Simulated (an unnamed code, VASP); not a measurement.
# SiS2 (SiS2 monolayer (from P2_1/c)): VASP beside the unnamed code

Aim: how closely do two programs agree when they are given the same cell, functional and k mesh? The cell is taken from a series of runs on this material, whose earlier steps may have relaxed or scaled it; both programs get it as it stands.

Main program and level: unnamed code; plane waves, with VASP 6.6.1 beside it; single point at PBE.

### 1. Set-up

The cell holds 12 atoms: 4 Si and 8 S. Its edges and angles: a = 5.937 Å, b = 8.105 Å, c = 38.000 Å, α = 90.0°, β = 90.0°, γ = 90.0°. Vacuum lies along c.

### 2. The unnamed code: single point, PBE

The unnamed code runs on its default PAW (the set named soft_2) files.

A single point gives forces, pressure and levels at one fixed geometry, so differences don't come from the geometry; what else differs is listed under the comparison.

input.yaml reads:

```yaml
crystal:
  lattice:
    - [5.9373737026, 0.0, 0.0]
    - [0.0, 8.1050358447, 0.0]
    - [0.0, 0.0, 38.0]
  atoms:
    - { symbol: Si, position: [0.0052264743, 1.0001289, 0.4807530341] }
    - { symbol: Si, position: [0.5052264743, 0.228933, 0.4807530341] }
    - { symbol: Si, position: [0.6579536257, 0.5001289, 0.5192469659] }
    - { symbol: Si, position: [0.1579536257, 0.728933, 0.5192469659] }
    - { symbol: S, position: [0.1241872052, 0.7623692825, 0.4633972784] }
    - { symbol: S, position: [0.6241872052, 0.4666926175, 0.4633972784] }
    - { symbol: S, position: [0.1683725376, 0.2143543427, 0.4596486984] }
    - { symbol: S, position: [0.6683725376, 0.0147075573, 0.4596486984] }
    - { symbol: S, position: [0.5389928948, 0.2623692825, 0.5366027216] }
    - { symbol: S, position: [0.0389928948, 0.9666926175, 0.5366027216] }
    - { symbol: S, position: [0.4948075624, 0.7143543427, 0.5403513016] }
    - { symbol: S, position: [-0.0051924376, 0.5147075573, 0.5403513016] }
  periodic: [true, true, false]
basis:
  ecutwfc: 420
  xc_grid: 2
hamiltonian:
  xc: pbe
kpoints:
  mp_grid: { grid: [2, 2, 1] }
  band_path: { path: [VBM, CBM], npoints: 1 }
scf:
  occupations: { method: fixed }
  max_iter: 60
output:
  forces: true
  eigenvalues: true
  write_potential: true
  volumetric_format: npy
```

Run with:

```
dft run input.yaml --threads 4 --pin off --max-ram 9420MiB --backend cpu --events-out ev --progress --plain --runs-dir out
```

Numbers of over 12 decimals in the logs are rounded to 6 here.

Log:

```text
Engine: dft, aarch64-unknown-linux-gnu
Pseudopotentials: kind: paw
Pseudopotential: Si, paw, valence charge 4, recommended cutoff 420 eV (normal), Si.paw
Pseudopotential: S, paw, valence charge 6, recommended cutoff 420 eV (normal), S.paw
Functional definition: PBE
  parameter kappa = 0.804
  parameter beta = 0.066725
  exchange = pbe_x(kappa = kappa, mu = beta*pi^2/3)
  correlation = pbe_c(beta = beta)
Crystal: 12 atoms, lattice volume = 1828.660 Å³
Basis set: ecut = 420 eV, 35655 PW (Γ), exchange–correlation on 80×120×512 points (8 copies of the dense FFT grid, shifted against one another)
Bands: 44, of which v1, the nominal top of the filled ones, is band 32 counted from 1 (31 counted from 0)
Symmetry: 4 space group operations
Space group: P21/c (ITA 14), of the structure as read, at distance tolerance 1.2e-4 Å
k-points: 4
Non-local potential: Si, projectors of the file, l = 0: 2, l = 1: 2, l = 2: 2
Non-local potential: S, projectors of the file, l = 0: 2, l = 1: 2, l = 2: 2
PAW form: soft (Blöchl's): semilocal exchange-correlation on the pseudo side does not see the compensation charge
PAW one-centre angular grid: Si, 110 points (default); XC on 64 Gauss nodes
PAW one-centre angular grid: S, 110 points (default); XC on 64 Gauss nodes
Initial density: superposition of atomic densities (neutral atoms: chi_scale 0, normalization atom), corrected by the library's trained network
Initial wavefunctions: pseudopotential atomic-orbital guess
Functional: x = pbe(κ = 0.804, μ = 0.219515), c = pbe(β = 0.066725)
SCF iter   1: F=—  HF=-9767.634557 eV  |F-HF|=—  |Δ(HF+E_count)|=         —  Δρ=6.48e-4  dr2=1.01e-2  ethr=1.77e-3  ⟨swp⟩=7.8  Hψ=964  notcnv=0  defer=39
preconditioner: auto → Resta (q_TF=auto, 1.560 Å⁻¹)  ε∞=1.5  [insulator: Δε(μ)=3.496 eV  Ē_g=10.045 eV  n_scr=128 (ndim 8)  ℏωp=6.9 eV  f_vac=0.811  ε∞_Penn≈1.5  vacuum switching on, ρ_ref=7.3e-3 e/Å³]
SCF iter   2: F=—  HF=-9767.627640 eV  |F-HF|=—  |Δ(HF+E_count)|=   6.92e-3  Δρ=3.00e-4  dr2=1.53e-3  ethr=1.58e-5  ⟨swp⟩=4.8  Hψ=449  notcnv=0  defer=40
SCF iter   3: F=—  HF=-9767.629127 eV  |F-HF|=—  |Δ(HF+E_count)|=   1.49e-3  Δρ=1.35e-4  dr2=3.73e-4  ethr=2.40e-6  ⟨swp⟩=3.5  Hψ=315  notcnv=0  defer=40
SCF iter   4: F=—  HF=-9767.629951 eV  |F-HF|=—  |Δ(HF+E_count)|=   8.24e-4  Δρ=4.01e-5  dr2=2.53e-5  ethr=5.83e-7  ⟨swp⟩=3.0  Hψ=309  notcnv=0  defer=40
SCF iter   5: F=—  HF=-9767.630315 eV  |F-HF|=—  |Δ(HF+E_count)|=   3.64e-4  Δρ=9.51e-6  dr2=1.81e-6  ethr=3.95e-8  ⟨swp⟩=2.8  Hψ=305  notcnv=0  defer=39
SCF iter   6: F=—  HF=-9767.630316 eV  |F-HF|=—  |Δ(HF+E_count)|=   9.04e-7  Δρ=3.08e-6  dr2=2.90e-7  ethr=2.83e-9  ⟨swp⟩=3.0  Hψ=331  notcnv=0  defer=39
SCF iter   7: F=-9767.630316 eV  HF=-9767.630316 eV  |F-HF|=4.33e-8  |Δ(HF+E_count)|=   1.37e-7  Δρ=6.83e-7  dr2=8.91e-9  ethr=1.56e-10  ⟨swp⟩=37.5  Hψ=2490  notcnv=0
SCF 1 converged in 7 iterations: F = -9767.630316 eV  dr2 = 8.91e-9
  greatest PAW one-centre occupation: 0.867 electrons in one spin orbital (limit 2), on the S atom at site 9 (counted from 0), in its partial waves of l = 0
NSCF: frozen V_eff on 16 k-points
NSCF: frozen V_eff on 16 k-points
[...]
WARN: The output density's exchange-correlation potential varies sharply where the density is thin. Do not read a vacuum level from v_tot or v_xc, or from such a field of the output density. On a cell that repeats whose density bears no net charge and no dipole along the vacuum's axis use v_es (v_loc + v_h of the components); under efield.dipole_correction with no amplitude use v_es + v_field, which holds any externa [...]
SCF converged after 7 iterations
Free energy (F): -9767.630316 eV
Harris-Foulkes:  -9767.630316 eV  (|F-HF|=4.33e-8)
Internal energy: -9767.630316 eV  (E = F + TS)
E sigma→0 (E₀):  -9767.630316 eV
Fermi energy:    -6.623103 eV
--- Per-component energies (eV) ---
  E_band       = -745.940577
  E_kinetic    = 1021.825375
  E_local      = -62032.954149  (includes V_loc(G=0)·N_el)
  E_nonlocal   = 327.235278
  E_hartree    = 30437.004599
  E_xc         = -997.838510
  E_vxc        = -886.357931  (∫ρ·V_xc dr)
  E_paw        = -6853.437081  (= ΣΔE_a)
  E_vpaw       = -49.696986  (= ΣTr[D̂ρ^β])
  E_aug_tail   = 0.000035  (compensation charges beyond the density's cutoff)
  E_ewald      = 28330.534137
  E_smearing   = -0.000000  (= −TS)
  E_closure    = 0.000000  (closes the sum)
  Σ components = -9767.630316   (vs F -9767.630316, Δ=0.00e0)
--- Forces (eV/Å), atoms counted from 1 ---
  atom   1  Si     0.01410875     0.00999592     0.01656954
  atom   2  Si     0.01410875    -0.00999592     0.01656954
  atom   3  Si    -0.01410875     0.00999592    -0.01656954
  atom   4  Si    -0.01410875    -0.00999592    -0.01656954
  atom   5  S     -0.00613099    -0.02033135     0.00679102
  atom   6  S     -0.00613099     0.02033135     0.00679102
  atom   7  S     -0.00567352    -0.03190116    -0.00342012
  atom   8  S     -0.00567352     0.03190116    -0.00342012
  atom   9  S      0.00613099    -0.02033135    -0.00679102
  atom  10  S      0.00613099     0.02033135    -0.00679102
  atom  11  S      0.00567352    -0.03190116     0.00342012
  atom  12  S      0.00567352     0.03190116     0.00342012
  max |Σ_I F_I| component: 3.47e-18 eV/Å
--- Band table (eV) ---
  k-point 0: bands = [... 28 lower, -6.9383, -6.8913, -6.8667, -6.7562, -3.0987, -2.5997, -2.5938, -2.4723, ... 8 higher]
  k-point 1: bands = [... 28 lower, -7.1885, -7.1885, -6.7876, -6.7876, -2.6153, -2.6153, -2.2983, -2.2983, ... 8 higher]
  k-point 2: bands = [... 28 lower, -6.8108, -6.8108, -6.7938, -6.7938, -3.1220, -3.1220, -2.6630, -2.6630, ... 8 higher]
  k-point 3: bands = [... 28 lower, -6.8784, -6.8784, -6.6231, -6.6231, -2.6318, -2.6318, -2.4352, -2.4352, ... 8 higher]
  ° read free of the cell's end (the report's vacuum.weakly_bound_levels)
```

It took 63 s on 4 threads of Arm Neoverse V2, shared host; peak memory 2.3 GiB.

Reading the cycles: dr2 is the Hartree energy of the density residual (eV), the measure of convergence; HF is the Harris–Foulkes estimate of the energy, which meets the free energy F at convergence.

### 3. VASP: single point, PBE

The same cell, functional and mesh now go to VASP, with its own data sets and cutoff.

Lines of VASP's logs that name or quote its potential files are left out.

INCAR reads:

```
SYSTEM = SiS2
PREC = Accurate
ENCUT = 400
EDIFF = 1E-06
NELM = 100
ISMEAR = 0
SIGMA = 0.01
LREAL = .FALSE.
ALGO = Normal
GGA = PE
NBANDS = 44
LORBIT = 11
LWAVE = .FALSE.
LCHARG = .FALSE.
NCORE = 8
ISIF = 0
LDIPOL = .TRUE.
IDIPOL = 3
DIPOL = 0.5 0.5 0.5
LVHAR = .TRUE.
```

POSCAR reads:

```
SiS2
1.0
    5.9373737026      0.0000000000      0.0000000000
    0.0000000000      8.1050358447      0.0000000000
    0.0000000000      0.0000000000     38.0000000000
Si S
4 8
Direct
    0.0052264743      0.0001289000      0.4807530341
    0.5052264743      0.2289330000      0.4807530341
    0.6579536257      0.5001289000      0.5192469659
    0.1579536257      0.7289330000      0.5192469659
    0.1241872052      0.7623692825      0.4633972784
    0.6241872052      0.4666926175      0.4633972784
    0.1683725376      0.2143543427      0.4596486984
    0.6683725376      0.0147075573      0.4596486984
    0.5389928948      0.2623692825      0.5366027216
    0.0389928948      0.9666926175      0.5366027216
    0.4948075624      0.7143543427      0.5403513016
    0.9948075624      0.5147075573      0.5403513016
```

KPOINTS reads:

```
Automatic mesh
0
Gamma
2 2 1
0 0 0
```

Potentials, in the order of the species: Si and S (PBE family, release 64).

Run with:

```
mpirun -np 8 vasp_std
```

Log:

```text
[banner, memory and clock lines left out]
running    8 mpi-ranks, on    1 nodes
 distrk:  each k-point on    8 cores,    1 groups
 distr:  one band on    8 cores,    1 groups

 POSCAR found type information on POSCAR SiS
 POSCAR found :  2 types and      12 ions
|                                                                             |
|           W    W    AA    RRRRR   N    N  II  N    N   GGGG   !!!           |
|           W    W   A  A   R    R  NN   N  II  NN   N  G    G  !!!           |
|           W    W  A    A  R    R  N N  N  II  N N  N  G       !!!           |
|           W WW W  AAAAAA  RRRRR   N  N N  II  N  N N  G  GGG   !            |
|           WW  WW  A    A  R   R   N   NN  II  N   NN  G    G                |
|           W    W  A    A  R    R  N    N  II  N    N   GGGG   !!!           |
|                                                                             |
|     For optimal performance we recommend to set                             |
|       NCORE = 2 up to number-of-cores-per-socket                            |
|     NCORE specifies how many cores store one orbital (NPAR=cpu/NCORE).      |
|     This setting can greatly improve the performance of VASP for DFT.       |
|     The default, NCORE=1 might be grossly inefficient on modern             |
|     multi-core architectures or massively parallel machines. Do your        |
|     Unfortunately you need to use the default for GW and RPA                |
|     calculations (for HF NCORE is supported but not extensively tested      |
|     yet).                                                                   |
|                                                                             |

 LDA part: xc-table for (Slater+PW92), standard interpolation
 POSCAR, INCAR and KPOINTS ok, starting setup
 FFT: planning ... GRIDC
 FFT: planning ... GRID_SOFT
 FFT: planning ... GRID
 WAVECAR not read
 entering main loop
       N       E                     dE             d eps       ncg     rms          rms(c)
DAV:   1     0.482377400139E+03    0.48238E+03   -0.15887E+04   400   0.771E+02
DAV:   2     0.509616244287E+02   -0.43142E+03   -0.41157E+03   548   0.164E+02
DAV:   3    -0.583911266310E+02   -0.10935E+03   -0.10866E+03   428   0.886E+01
DAV:   4    -0.642000900666E+02   -0.58090E+01   -0.57574E+01   464   0.268E+01
DAV:   5    -0.643750383860E+02   -0.17495E+00   -0.17443E+00   488   0.406E+00    0.242E+01
DAV:   6    -0.628198257582E+02    0.15552E+01   -0.24692E+00   432   0.497E+00    0.148E+01
DAV:   7    -0.626155288975E+02    0.20430E+00   -0.21925E+00   432   0.474E+00    0.239E+00
DAV:   8    -0.625696302806E+02    0.45899E-01   -0.30748E-01   424   0.204E+00    0.149E+00
DAV:   9    -0.625692193260E+02    0.41095E-03   -0.12674E-02   448   0.474E-01    0.671E-01
DAV:  10    -0.625683998592E+02    0.81947E-03   -0.48809E-03   440   0.256E-01    0.578E-01
DAV:  11    -0.625680409753E+02    0.35888E-03   -0.21561E-03   440   0.173E-01    0.144E-01
DAV:  12    -0.625682296264E+02   -0.18865E-03   -0.76778E-05   432   0.377E-02    0.737E-02
DAV:  13    -0.625686920623E+02   -0.46244E-03   -0.19698E-04   408   0.450E-02    0.306E-02
DAV:  14    -0.625689639785E+02   -0.27192E-03   -0.55274E-05   412   0.248E-02    0.374E-02
[...]
DAV:  20    -0.625701683562E+02   -0.65706E-04   -0.12529E-06   344   0.254E-03    0.345E-03
DAV:  21    -0.625701889085E+02   -0.20552E-04   -0.28343E-07   312   0.138E-03    0.322E-03
DAV:  22    -0.625701986029E+02   -0.96944E-05   -0.11954E-07   284   0.920E-04    0.137E-03
DAV:  23    -0.625702107990E+02   -0.12196E-04   -0.26963E-07   276   0.119E-03    0.107E-03
DAV:  24    -0.625702131489E+02   -0.23498E-05   -0.43935E-08   304   0.565E-04    0.650E-04
DAV:  25    -0.625702159080E+02   -0.27591E-05   -0.46169E-08   276   0.485E-04    0.397E-04
DAV:  26    -0.625702169895E+02   -0.10815E-05   -0.13938E-08   296   0.318E-04    0.200E-04
DAV:  27    -0.625702176259E+02   -0.63647E-06   -0.85057E-09   268   0.198E-04
   1 F= -.62570218E+02 E0= -.62570218E+02  d E =-.288251E-40
```

Hardware: 8 MPI ranks of Intel Xeon 6975P-C (Granite Rapids), shared host.

From OUTCAR (step 3):

```text
ion  position               nearest neighbor table
   1  0.005  0.000  0.481-   7 2.14  10 2.15   5 2.16   8 2.16   4 2.79
   2  0.505  0.229  0.481-   8 2.14   9 2.15   6 2.16   7 2.16   3 2.79
   3  0.658  0.500  0.519-  11 2.14   6 2.15   9 2.16  12 2.16   2 2.79
   4  0.158  0.729  0.519-  12 2.14   5 2.15  10 2.16  11 2.16   1 2.79
   5  0.124  0.762  0.463-   4 2.15   1 2.16
   6  0.624  0.467  0.463-   3 2.15   2 2.16
   7  0.168  0.214  0.460-   1 2.14   2 2.16
   8  0.668  0.015  0.460-   2 2.14   1 2.16
   9  0.539  0.262  0.537-   2 2.15   3 2.16
  10  0.039  0.967  0.537-   1 2.15   4 2.16
  11  0.495  0.714  0.540-   3 2.14   4 2.16
  12  0.995  0.515  0.540-   4 2.14   3 2.16

  LATTYP: Found a simple orthorhombic cell.
 ALAT       =     5.9373737026
 B/A-ratio  =     1.3650877056
 C/A-ratio  =     6.4001361382

 Subroutine GETGRP returns: Found  4 space group operations
 (whereof  1 operations were pure point group operations)

The static configuration has the point symmetry C_1 .
 The point group associated with its full space group is C_2h.

 Found      4 irreducible k-points:

   k-points           NKPTS =      4   k-points in BZ     NKDIM =      4   number of bands    NBANDS=     44

   dimension x,y,z NGX =    40 NGY =   54 NGZ =  250
   dimension x,y,z NGXF=    80 NGYF=  108 NGZF=  500

   ENCUT  =  400.0 eV  29.40 Ry    5.42 a.u.   9.68 13.22 61.97*2*pi/ulx,y,z

   NELECT =      64.0000    total number of electrons

 k-points in reciprocal lattice and weights: Automatic mesh
   0.00000000  0.00000000  0.00000000       0.250
   0.50000000  0.00000000  0.00000000       0.250
   0.00000000  0.50000000  0.00000000       0.250
   0.50000000  0.50000000  0.00000000       0.250

 dipolmoment           0.000000      0.000000     -0.000000 electrons x Angstroem

 average (electrostatic) potential at core
       1 -94.4581       2 -94.4580       3 -94.4581       4 -94.4580       5 -95.4944
       6 -95.4944       7 -95.4949       8 -95.4949       9 -95.4944      10 -95.4944
      11 -95.4949      12 -95.4949

 E-fermi :  -5.1758

 k-point     1 :       0.0000    0.0000    0.0000
  band No.  band energies     occupation
    ...
     28      -5.9009      2.00000
     29      -5.5822      2.00000
     30      -5.5313      2.00000
     31      -5.5131      2.00000
     32      -5.4008      2.00000
     33      -1.7330      0.00000
     34      -1.2365      0.00000
     35      -1.2271      0.00000
     36      -1.0906      0.00000
     37      -0.7231      0.00000
    ...

 k-point     2 :       0.5000    0.0000    0.0000
  band No.  band energies     occupation
    ...
     28      -5.8727      2.00000
     29      -5.4560      2.00000
     30      -5.4560      2.00000
     31      -5.4407      2.00000
     32      -5.4407      2.00000
     33      -1.7523      0.00000
     34      -1.7523      0.00000
     35      -1.2987      0.00000
     36      -1.2987      0.00000
     37      -0.5302      0.00000
    ...

 k-point     3 :       0.0000    0.5000    0.0000
  band No.  band energies     occupation
    ...
     28      -5.8811      2.00000
     29      -5.8312      2.00000
     30      -5.8312      2.00000
     31      -5.4343      2.00000
     32      -5.4343      2.00000
     33      -1.2480      0.00000
     34      -1.2480      0.00000
     35      -0.9269      0.00000
     36      -0.9269      0.00000
     37      -0.2716      0.00000
    ...

  energy-cutoff  :      400.00
  volume of cell :     1828.66
      direct lattice vectors                 reciprocal lattice vectors
     5.937373703  0.000000000  0.000000000     0.168424635  0.000000000  0.000000000
     0.000000000  8.105035845  0.000000000     0.000000000  0.123380084  0.000000000
     0.000000000  0.000000000 38.000000000     0.000000000  0.000000000  0.026315789

 POSITION                                       TOTAL-FORCE (eV/Angst)
 -----------------------------------------------------------------------------------
      0.03103      0.00104     18.26862         0.013990      0.005393      0.016580
      2.99972      1.85551     18.26862         0.013990     -0.005393      0.016580
      3.90652      4.05356     19.73138        -0.013990      0.005393     -0.016580
      0.93783      5.90803     19.73138        -0.013990     -0.005393     -0.016580
      0.73735      6.17903     17.60910        -0.011306      0.002673      0.049697
      3.70603      3.78256     17.60910        -0.011306     -0.002673      0.049697
      0.99969      1.73735     17.46665         0.006916     -0.055563      0.020520
      3.96838      0.11921     17.46665         0.006916      0.055563      0.020520
      3.20020      2.12651     20.39090         0.011306      0.002673     -0.049697
      0.23152      7.83508     20.39090         0.011306     -0.002673     -0.049697
      2.93786      5.78987     20.53335        -0.006916     -0.055563     -0.020520
      5.90654      4.17172     20.53335        -0.006916      0.055563     -0.020520
 -----------------------------------------------------------------------------------
    total drift:                               -0.000002      0.000017     -0.000003

  FREE ENERGIE OF THE ION-ELECTRON SYSTEM (eV)
  ---------------------------------------------------
  free  energy   TOTEN  =       -62.5702176259 eV

  energy  without entropy=      -62.5702176259  energy(sigma->0) =      -62.57021763

 vacuum level on the upper side and lower side of the slab         1.346         1.346

 total charge
# of ion       s       p       d       tot
------------------------------------------
    1        0.706   0.850   0.000   1.555
    2        0.706   0.850   0.000   1.555
    3        0.706   0.850   0.000   1.555
    4        0.706   0.850   0.000   1.555
    5        1.353   2.396   0.000   3.749
    6        1.353   2.396   0.000   3.749
    7        1.347   2.409   0.000   3.756
    8        1.347   2.409   0.000   3.756
    9        1.353   2.396   0.000   3.749
   10        1.353   2.396   0.000   3.749
   11        1.347   2.409   0.000   3.756
   12        1.347   2.409   0.000   3.756
--------------------------------------------------
tot         13.623  22.616   0.000  36.238

[... 1 further part left out ...]
```

### 4. Side by side

Known differences besides the PAW data sets themselves: fixed occupations in the unnamed code, narrow Gaussian smearing in VASP; the unnamed code cuts the interaction across the vacuum, VASP repeats the sheet with a dipole correction; the cutoff is 420 eV in the unnamed code and 400 eV in VASP; VASP leaves aspherical gradient terms in its spheres out (LASPH is not set), the unnamed code keeps them. Total energies have different zeros and are not compared.

The two programs side by side:

```csv
quantity,unnamed code,VASP,difference
gap on the k mesh (eV),3.501,3.517,-0.016
```

Forces on 10 of the 12 atoms, picked by the larger force of the two programs (eV/Å; atoms numbered as in POSCAR):

```csv
atom,"unnamed code x, y, z","VASP x, y, z"
Si1,"0.014, 0.010, 0.017","0.014, 0.005, 0.017"
Si2,"0.014, -0.010, 0.017","0.014, -0.005, 0.017"
S5,"-0.006, -0.020, 0.007","-0.011, 0.003, 0.050"
S6,"-0.006, 0.020, 0.007","-0.011, -0.003, 0.050"
S7,"-0.006, -0.032, -0.003","0.007, -0.056, 0.021"
S8,"-0.006, 0.032, -0.003","0.007, 0.056, 0.021"
S9,"0.006, -0.020, -0.007","0.011, 0.003, -0.050"
S10,"0.006, 0.020, -0.007","0.011, -0.003, -0.050"
S11,"0.006, -0.032, 0.003","-0.007, -0.056, -0.021"
S12,"0.006, 0.032, 0.003","-0.007, 0.056, -0.021"
```

The forces differ by 20 meV/Å r.m.s., which is 74.6 % of the r.m.s. force of 0.03 eV/Å (both taken over all components).

### 5. What moves the difference

The difference is large enough to ask for its cause, so further runs change the set-up of one program at a time, as the table lists.

```csv
run,r.m.s. force difference (meV/Å)
as above,20
VASP with the data sets Si_GW and S_GW and a cutoff of 520 eV,4
VASP with the data sets Si and S_h and a cutoff of 650 eV,9.5
```

### 6. Results

```
r.m.s. force difference (single point, PBE) : 20 meV/Å
```

In words: The r.m.s. force difference is 20 meV/Å (single point, PBE), beyond the 12 meV/Å picked in this series as the mark of a large difference. For single point, PBE: with VASP with the data sets Si_GW and S_GW and a cutoff of 520 eV the r.m.s. force difference shrinks in size, from 20 to 4 meV/Å. Differences of this kind measure data sets and numerical settings, not the functional's error against experiment.

[Lines on the potential files, build, host, timing and source positions are cut from VASP's logs without a mark.]

[Logs are printed without paths, hosts, clocks, repeated set-up lines and the standing remarks that a program may print on its own settings, such as how far it seeks lower states.]

[Hosts, paths, dates, database ids (printed as entryN), source tags and the programs' standing remarks are cut or masked in the printed files.]
